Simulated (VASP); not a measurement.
# LuNi2B2C (I4/mmm) in VASP: single point with PBEsol

Aim: the single point of LuNi2B2C with PBEsol.

Program: VASP 6.6.1. These are calculated values, not measurements. Logs are shortened: lines on timing, memory, paths and dates and some standing lists are left out, and cuts for length are marked.

**1. The cell of the first run**

The structure is tetragonal, space group I4/mmm (No. 139). The conventional cell has a = 3.426 Å, b = 3.426 Å, c = 10.483 Å, α = 90.00°, β = 90.00°, γ = 90.00°. Within 3.2 Å of Lu (site symmetry 4/mmm) lie 4 C at 2.42 Å and 8 B at 2.84 Å and 8 Ni at 3.13 Å. Ni (site symmetry -4m2) has 4 B at 2.05 Å and 4 Ni at 2.42 Å within 2.7 Å. Within 2.1 Å of B (site symmetry 4mm) lie 1 C at 1.49 Å and 4 Ni at 2.05 Å. C (site symmetry 4/mmm) has 2 B at 1.49 Å within 2.0 Å.

**2. Single point, PBEsol**

INCAR

```
SYSTEM = LuNi2B2C
  PREC = Accurate
  ENCUT = 520
  EDIFF = 1E-6
  ISMEAR = 0
  SIGMA = 0.1
  LREAL = .FALSE.
  LASPH = .TRUE.
  NELM = 80
  ALGO = Normal
  ISIF = 2
  LWAVE = .FALSE.
  LCHARG = .TRUE.
  GGA = PS
  LELF = .TRUE.
  LVHAR = .TRUE.
  NBANDS = 36
```

KPOINTS

```
regular mesh
0
G
  14 14 14
  0 0 0
```

POSCAR

```
LuNi2B2C
1.0
   -1.7127962000      1.7127962000      5.2416421174
    1.7127962000     -1.7127962000      5.2416421174
    1.7127962000      1.7127962000     -5.2416421174
Lu Ni B C
1 2 2 1
Direct
    0.0000000000      0.0000000000      0.0000000000
    0.7500000000      0.2500000000      0.5000000000
    0.2500000000      0.7500000000      0.5000000000
    0.3579833645      0.3579833645      0.0000000000
    0.6420166355      0.6420166355      0.0000000000
    0.5000000000      0.5000000000      0.0000000000
```

Potentials or basis: VASP PAW PBE potentials, release 64 (Lu, Ni, B, C).

Command:

```sh
$ cat potpaw_PBE.64/Lu/POTCAR potpaw_PBE.64/Ni/POTCAR potpaw_PBE.64/B/POTCAR potpaw_PBE.64/C/POTCAR > POTCAR
$ mpirun -np 1 vasp_std > vasp.out
```

OUTCAR:

```text
SYSTEM = LuNi2B2C
   PREC = Accurate
   ENCUT = 520
   EDIFF = 1E-6
   ISMEAR = 0
   LREAL = .FALSE.
   LASPH = .TRUE.
   NELM = 80
   ISIF = 2
   GGA = PS

 ion  position               nearest neighbor table
   1  0.000  0.000  0.000-   6 2.42   6 2.42   6 2.42   6 2.42   5 2.84   5 2.84   4 2.84   5 2.84
                             4 2.84   5 2.84   4 2.84   4 2.84   2 3.13   2 3.13   2 3.13   3 3.13
   2  0.750  0.250  0.500-   4 2.05   5 2.05   4 2.05   5 2.05   3 2.42   3 2.42   3 2.42   3 2.42
                             1 3.13   1 3.13   1 3.13   1 3.13
   3  0.250  0.750  0.500-   4 2.05   5 2.05   4 2.05   5 2.05   2 2.42   2 2.42   2 2.42   2 2.42
                             1 3.13   1 3.13   1 3.13   1 3.13
   4  0.358  0.358  0.000-   6 1.49   3 2.05   2 2.05   3 2.05   2 2.05   1 2.84   1 2.84   1 2.84
                             1 2.84
   5  0.642  0.642  0.000-   6 1.49   2 2.05   3 2.05   2 2.05   3 2.05   1 2.84   1 2.84   1 2.84
                             1 2.84
   6  0.500  0.500  0.000-   4 1.49   5 1.49   1 2.42   1 2.42   1 2.42   1 2.42

  LATTYP: Found a body centered tetragonal cell.
 ALAT       =     3.4255924000
 C/A-ratio  =     3.0602835979

  Lattice vectors:

 A1 = (  -1.7127962000,   1.7127962000,   5.2416421174)
 A2 = (   1.7127962000,  -1.7127962000,   5.2416421174)
 A3 = (   1.7127962000,   1.7127962000,  -5.2416421174)

Analysis of symmetry for initial positions (statically):
=====================================================================
 Subroutine PRICEL returns:
 Original cell was already a primitive cell.

 Routine SETGRP: Setting up the symmetry group for a
 body centered tetragonal supercell.

 Subroutine GETGRP returns: Found 16 space group operations
 (whereof 16 operations were pure point group operations)
 out of a pool of 16 trial point group operations.

The static configuration has the point symmetry D_4h.

Analysis of symmetry for dynamics (positions and initial velocities):
=====================================================================
 Subroutine PRICEL returns:
 Original cell was already a primitive cell.

 Routine SETGRP: Setting up the symmetry group for a
 body centered tetragonal supercell.

 Subroutine GETGRP returns: Found 16 space group operations
 (whereof 16 operations were pure point group operations)
 out of a pool of 16 trial point group operations.

The dynamic configuration has the point symmetry D_4h.

 Subroutine INISYM returns: Found 16 space group operations
 (whereof 16 operations are pure point group operations),
 and found     1 'primitive' translations

----------------------------------------------------------------------------------------

                                     Primitive cell

  volume of cell :      61.5090

  direct lattice vectors                    reciprocal lattice vectors
    -1.712796200  1.712796200  5.241642117     0.000000000  0.291920311  0.095389954
     1.712796200 -1.712796200  5.241642117     0.291920311  0.000000000  0.095389954
     1.712796200  1.712796200 -5.241642117     0.291920311  0.291920311  0.000000000

  length of vectors
     5.774266510  5.774266510  5.774266510     0.307110260  0.307110260  0.412837663

  position of ions in fractional coordinates (direct lattice)
     0.000000000  0.000000000  0.000000000
     0.750000000  0.250000000  0.500000000
     0.250000000  0.750000000  0.500000000
     0.357983365  0.357983365  0.000000000
     0.642016635  0.642016635  0.000000000
     0.500000000  0.500000000  0.000000000

  ion indices of the primitive-cell ions
   primitive index   ion index
                 1           1
                 2           2
                 3           3
                 4           4
                 5           5
                 6           6

----------------------------------------------------------------------------------------

 KPOINTS: regular mesh

Automatic generation of k-mesh.
 Grid dimensions read from file:
 generate k-points for:   14   14   14

 Generating k-lattice:

  Cartesian coordinates                     Fractional coordinates (reciprocal lattice)
     0.000000000  0.020851451  0.006813568     0.071428571  0.000000000  0.000000000
     0.020851451  0.000000000  0.006813568     0.000000000  0.071428571  0.000000000
     0.020851451  0.020851451  0.000000000     0.000000000  0.000000000  0.071428571

  Length of vectors
     0.021936447  0.021936447  0.029488405

  Shift w.r.t. Gamma in fractional coordinates (k-lattice)
     0.000000000  0.000000000  0.000000000

 Subroutine IBZKPT returns following result:
 ===========================================

 Found    244 irreducible k-points:

 Following reciprocal coordinates:
            Coordinates               Weight
  0.000000  0.000000  0.000000      1.000000
  0.071429  0.000000 -0.000000      8.000000
  0.142857  0.000000 -0.000000      8.000000
  0.214286  0.000000 -0.000000      8.000000
  0.285714  0.000000 -0.000000      8.000000
  0.357143  0.000000 -0.000000      8.000000
[... 16 lines left out ...]
  0.214286  0.142857 -0.000000     16.000000
  0.285714  0.142857 -0.000000     16.000000
 [... further k-points ...]
   k-points           NKPTS =    244   k-points in BZ     NKDIM =    244   number of bands    NBANDS=     36
   number of dos      NEDOS =    301   number of ions     NIONS =      6
   total plane-waves  NPLWV = 110592
   dimension x,y,z NGX =    48 NGY =   48 NGZ =   48
   dimension x,y,z NGXF=    96 NGYF=   96 NGZF=   96
   ions per type =               1   2   2   1
   NGX,Y,Z   is equivalent  to a cutoff of  13.82, 13.82, 13.82 a.u.
   NGXF,Y,Z  is equivalent  to a cutoff of  27.64, 27.64, 27.64 a.u.
 SYSTEM =  LuNi2B2C
   PREC   = accura    normal or accurate (medium, high low for compatibility)
   ISTART =      0    job   : 0-new  1-cont  2-samecut
   ICHARG =      2    charge: 1-file 2-atom 10-const
   ISPIN  =      1    spin polarized calculation?
   LNONCOLLINEAR =      F non collinear calculations
   LSORBIT =      F    spin-orbit coupling
   LASPH  =      T    aspherical Exc in radial PAW
   ENCUT  =  520.0 eV  38.22 Ry    6.18 a.u.  10.74 10.74 10.74*2*pi/ulx,y,z
   NELM   =     80;   NELMIN=  2; NELMDL= -5     # of ELM steps
   EDIFF  = 0.1E-05   stopping-criterion for ELM
   LREAL  =      F    real-space projection
   EDIFFG = 0.1E-04   stopping-criterion for IOM
   NSW    =      0    number of steps for IOM
   IBRION =     -1    ionic relax: 0-MD 1-quasi-New 2-CG
   NFREE  =      0    steps in history (QN), initial steepest desc. (CG)
   ISIF   =      2    stress and relaxation
   ISYM   =      2    0-nonsym 1-usesym 2-fastsym
   POTIM  = 0.5000    time-step for ionic-motion
   TEBEG  =    0.0;   TEEND  =   0.0 temperature during run
   PSTRESS=    0.0 pullay stress
   NELECT =      55.0000    total number of electrons
   NUPDOWN=      -1.0000    fix difference up-down
   EMIN   =  10.00;   EMAX   =-10.00  energy-range for DOS
   EFERMI =   0.00;   METHOD = LEGACY
   ISMEAR =     0;   SIGMA  =   0.10  broadening in eV -4-tet -1-fermi 0-gaus
   EFERMI_NEDOS =   21; number of points for ismear=-14 and -15
   IALGO  =     38    algorithm
   IMIX   =      4    mixing-type and parameters
     AMIX     =   0.40;   BMIX     =  1.00
     AMIX_MAG =   1.60;   BMIX_MAG =  1.00
  volume/ion in A,a.u.               =      10.25        69.18
  Fermi-wavevector in a.u.,A,eV,Ry     =   1.577186  2.980449 33.844690  2.487515
  Thomas-Fermi vector in A             =   2.677906
   LORBIT       =      0    0 simple, 1 ext, 2 COOP (PROOUT), +10 PAW based schemes
   GGA     = PS    functional components
   LHFCALC =     F    Hartree Fock is set to
   AEXX    =    0.0000 exact exchange contribution
   IVDW    =     0    specifies the selected vdW correction
   LEPSILON=     F    determine dielectric tensor
   LRPA    =     F    only Hartree local field effects (RPA)
 non-spin polarized calculation
 Gauss-broadening in eV      SIGMA  =   0.10
  energy-cutoff  :      520.00
  volume of cell :       61.51
 maximum number of plane-waves:      1674
 NGX is ok and might be reduce to    48
   NGX = 21   NGY = 21   NGZ = 21

 number of electron      55.0000000 magnetization

 Free energy of the ion-electron system (eV)
  ---------------------------------------------------
  ext. energy  EPLUGINS =         0.00000000
  ---------------------------------------------------
  free energy    TOTEN  =       -44.15461810 eV

  energy without entropy =      -44.13865274  energy(sigma->0) =      -44.14663542

 E-fermi :   7.0872     XC(G=0): -12.8680

 val. band max:        7.0819378509   @ k =  -0.1429   0.1429   0.0000
 cond. band min:       7.0887684225   @ k =  -0.1429  -0.2857   0.0714
 fundamental gap:      0.0068305715
 Fermi energy:         7.0871902427

 k-point     1 :       0.0000    0.0000    0.0000
  band No.  band energies     occupation
      1     -48.7658      2.00000
      2     -19.5132      2.00000
      3     -19.3915      2.00000
      4     -19.3915      2.00000
      5      -7.0629      2.00000
      6      -2.1044      2.00000
[... 28 lines left out ...]
     35      13.4051      0.00000
     36      13.9154      0.00000

 k-point     2 :       0.0714    0.0000   -0.0000
  band No.  band energies     occupation
      1     -48.7652      2.00000
      2     -19.5111      2.00000
      3     -19.4124      2.00000
      4     -19.3889      2.00000
      5      -6.9993      2.00000
      6      -2.1926      2.00000
[... 28 lines left out ...]
     35      13.3503      0.00000
     36      13.9399      0.00000

 k-point     3 :       0.1429    0.0000   -0.0000
  band No.  band energies     occupation
      1     -48.7634      2.00000
      2     -19.5052      2.00000
      3     -19.4703      2.00000
      4     -19.3815      2.00000
      5      -6.8161      2.00000
      6      -2.2852      2.00000
[... 28 lines left out ...]
     35      13.2560      0.00000
     36      13.6678      0.00000
[... 742 lines left out ...]
 k-point    23 :       0.2143    0.1429   -0.0000
  band No.  band energies     occupation
      1     -48.7585      2.00000
      2     -19.5402      2.00000
      3     -19.4894      2.00000
      4     -19.4446      2.00000
      5      -6.3608      2.00000
      6      -2.5209      2.00000
[... 28 lines left out ...]
     35      13.2560      0.00000
     36      13.8079      0.00000

 k-point    24 :       0.2857    0.1429   -0.0000
  band No.  band energies     occupation
      1     -48.7557      2.00000
      2     -19.6269      2.00000
      3     -19.4800      2.00000
      4     -19.4313      2.00000
      5      -6.0950      2.00000
      6      -2.4927      2.00000
[... 28 lines left out ...]
     35      13.2271      0.00000
     36      13.6518      0.00000

 [... further k-points ...]

------------------------ aborting loop because EDIFF is reached ----------------------------------------

  FORCE on cell =-STRESS in cart. coord.  units (eV):
  Direction    XX          YY          ZZ          XY          YZ          ZX
  --------------------------------------------------------------------------------------
  -------------------------------------------------------------------------------------
  Total        0.2503948      0.2503948      0.1224998      0.0000000     -0.0000000     -0.0000000
  in kB        6.5222448      6.5222448      3.1908559      0.0000000     -0.0000000     -0.0000000
  external PRESSURE =       5.4117818 kB  Pullay stress =       0.0000000 kB

 VOLUME and BASIS-vectors are now :
 -----------------------------------------------------------------------------
  energy-cutoff  :      520.00
  volume of cell :       61.51
      direct lattice vectors                 reciprocal lattice vectors
    -1.712796200  1.712796200  5.241642117     0.000000000  0.291920311  0.095389954
     1.712796200 -1.712796200  5.241642117     0.291920311  0.000000000  0.095389954
     1.712796200  1.712796200 -5.241642117     0.291920311  0.291920311  0.000000000

 POSITION                                       TOTAL-FORCE (eV/Angst)
 -----------------------------------------------------------------------------------
      0.00000      0.00000      0.00000         0.000000      0.000000     -0.000000
     -0.00000      1.71280      2.62082         0.000000      0.000000     -0.000000
      1.71280     -0.00000      2.62082         0.000000      0.000000     -0.000000
      0.00000      0.00000      3.75284        -0.000000     -0.000000     -0.032558
      0.00000      0.00000      6.73044         0.000000      0.000000      0.032558
      0.00000      0.00000      5.24164         0.000000      0.000000     -0.000000
 -----------------------------------------------------------------------------------
    total drift:                                0.000000     -0.000000      0.000000

  FREE ENERGIE OF THE ION-ELECTRON SYSTEM (eV)
  ---------------------------------------------------
  free  energy   TOTEN  =       -44.1546180997 eV

  energy  without entropy=      -44.1386527358  energy(sigma->0) =      -44.14663542
```

Wall time 25 min (1 thread of Intel Xeon Platinum 8488C (Sapphire Rapids), shared host); peak memory 0.76 GiB.

Results:

* Free energy: -44.1546 eV
* Pressure: 0.5 GPa
* Largest force: 0.033 eV/Å
* Band gap on the k mesh: zero (an odd number of electrons rules out a gap without spin polarisation)

Forces in eV/Å, atoms in the order of the input:
```
Lu   0.000  0.000  0.000
Ni   0.000  0.000  0.000
Ni   0.000  0.000  0.000
B    0.000  0.000 -0.033
B    0.000  0.000  0.033
C    0.000  0.000  0.000
```

Stress tensor (GPa, compression positive):
```
0.65 0.00 0.00
0.00 0.65 0.00
0.00 0.00 0.32
```

Levels at points of the mesh, in eV from the Fermi level:
```
           k point  band 23  band 24  band 25  band 26  band 27  band 28  band 29  band 30  band 31  band 32
(0.00, 0.00, 0.00)    -1.19    -1.09    -1.09    -0.66    -0.66    -0.51    -0.50    -0.11     4.21     4.45
(0.50, 0.00, 0.00)    -2.56    -2.30    -2.21    -2.19    -1.91     0.74     1.43     2.93     3.84     4.37
(0.50, 0.50, 0.00)    -2.69    -2.15    -1.82    -1.57    -1.56    -1.11     0.04     1.90     3.39     3.87
(0.50, 0.50, 0.50)    -2.14    -1.40    -1.40    -1.19    -0.50     0.29     2.56     2.56     2.62     2.62
```

Caveat: the PAW data sets were made with another functional, which shifts forces and pressure a little; spin-orbit coupling is left out, which moves the levels of the heavy elements; an odd number of electrons without spin polarisation forces a metal; a magnetic or distorted state may lie lower. Spin polarisation is off, so any magnetic state and its effect on volume and gap are missing.
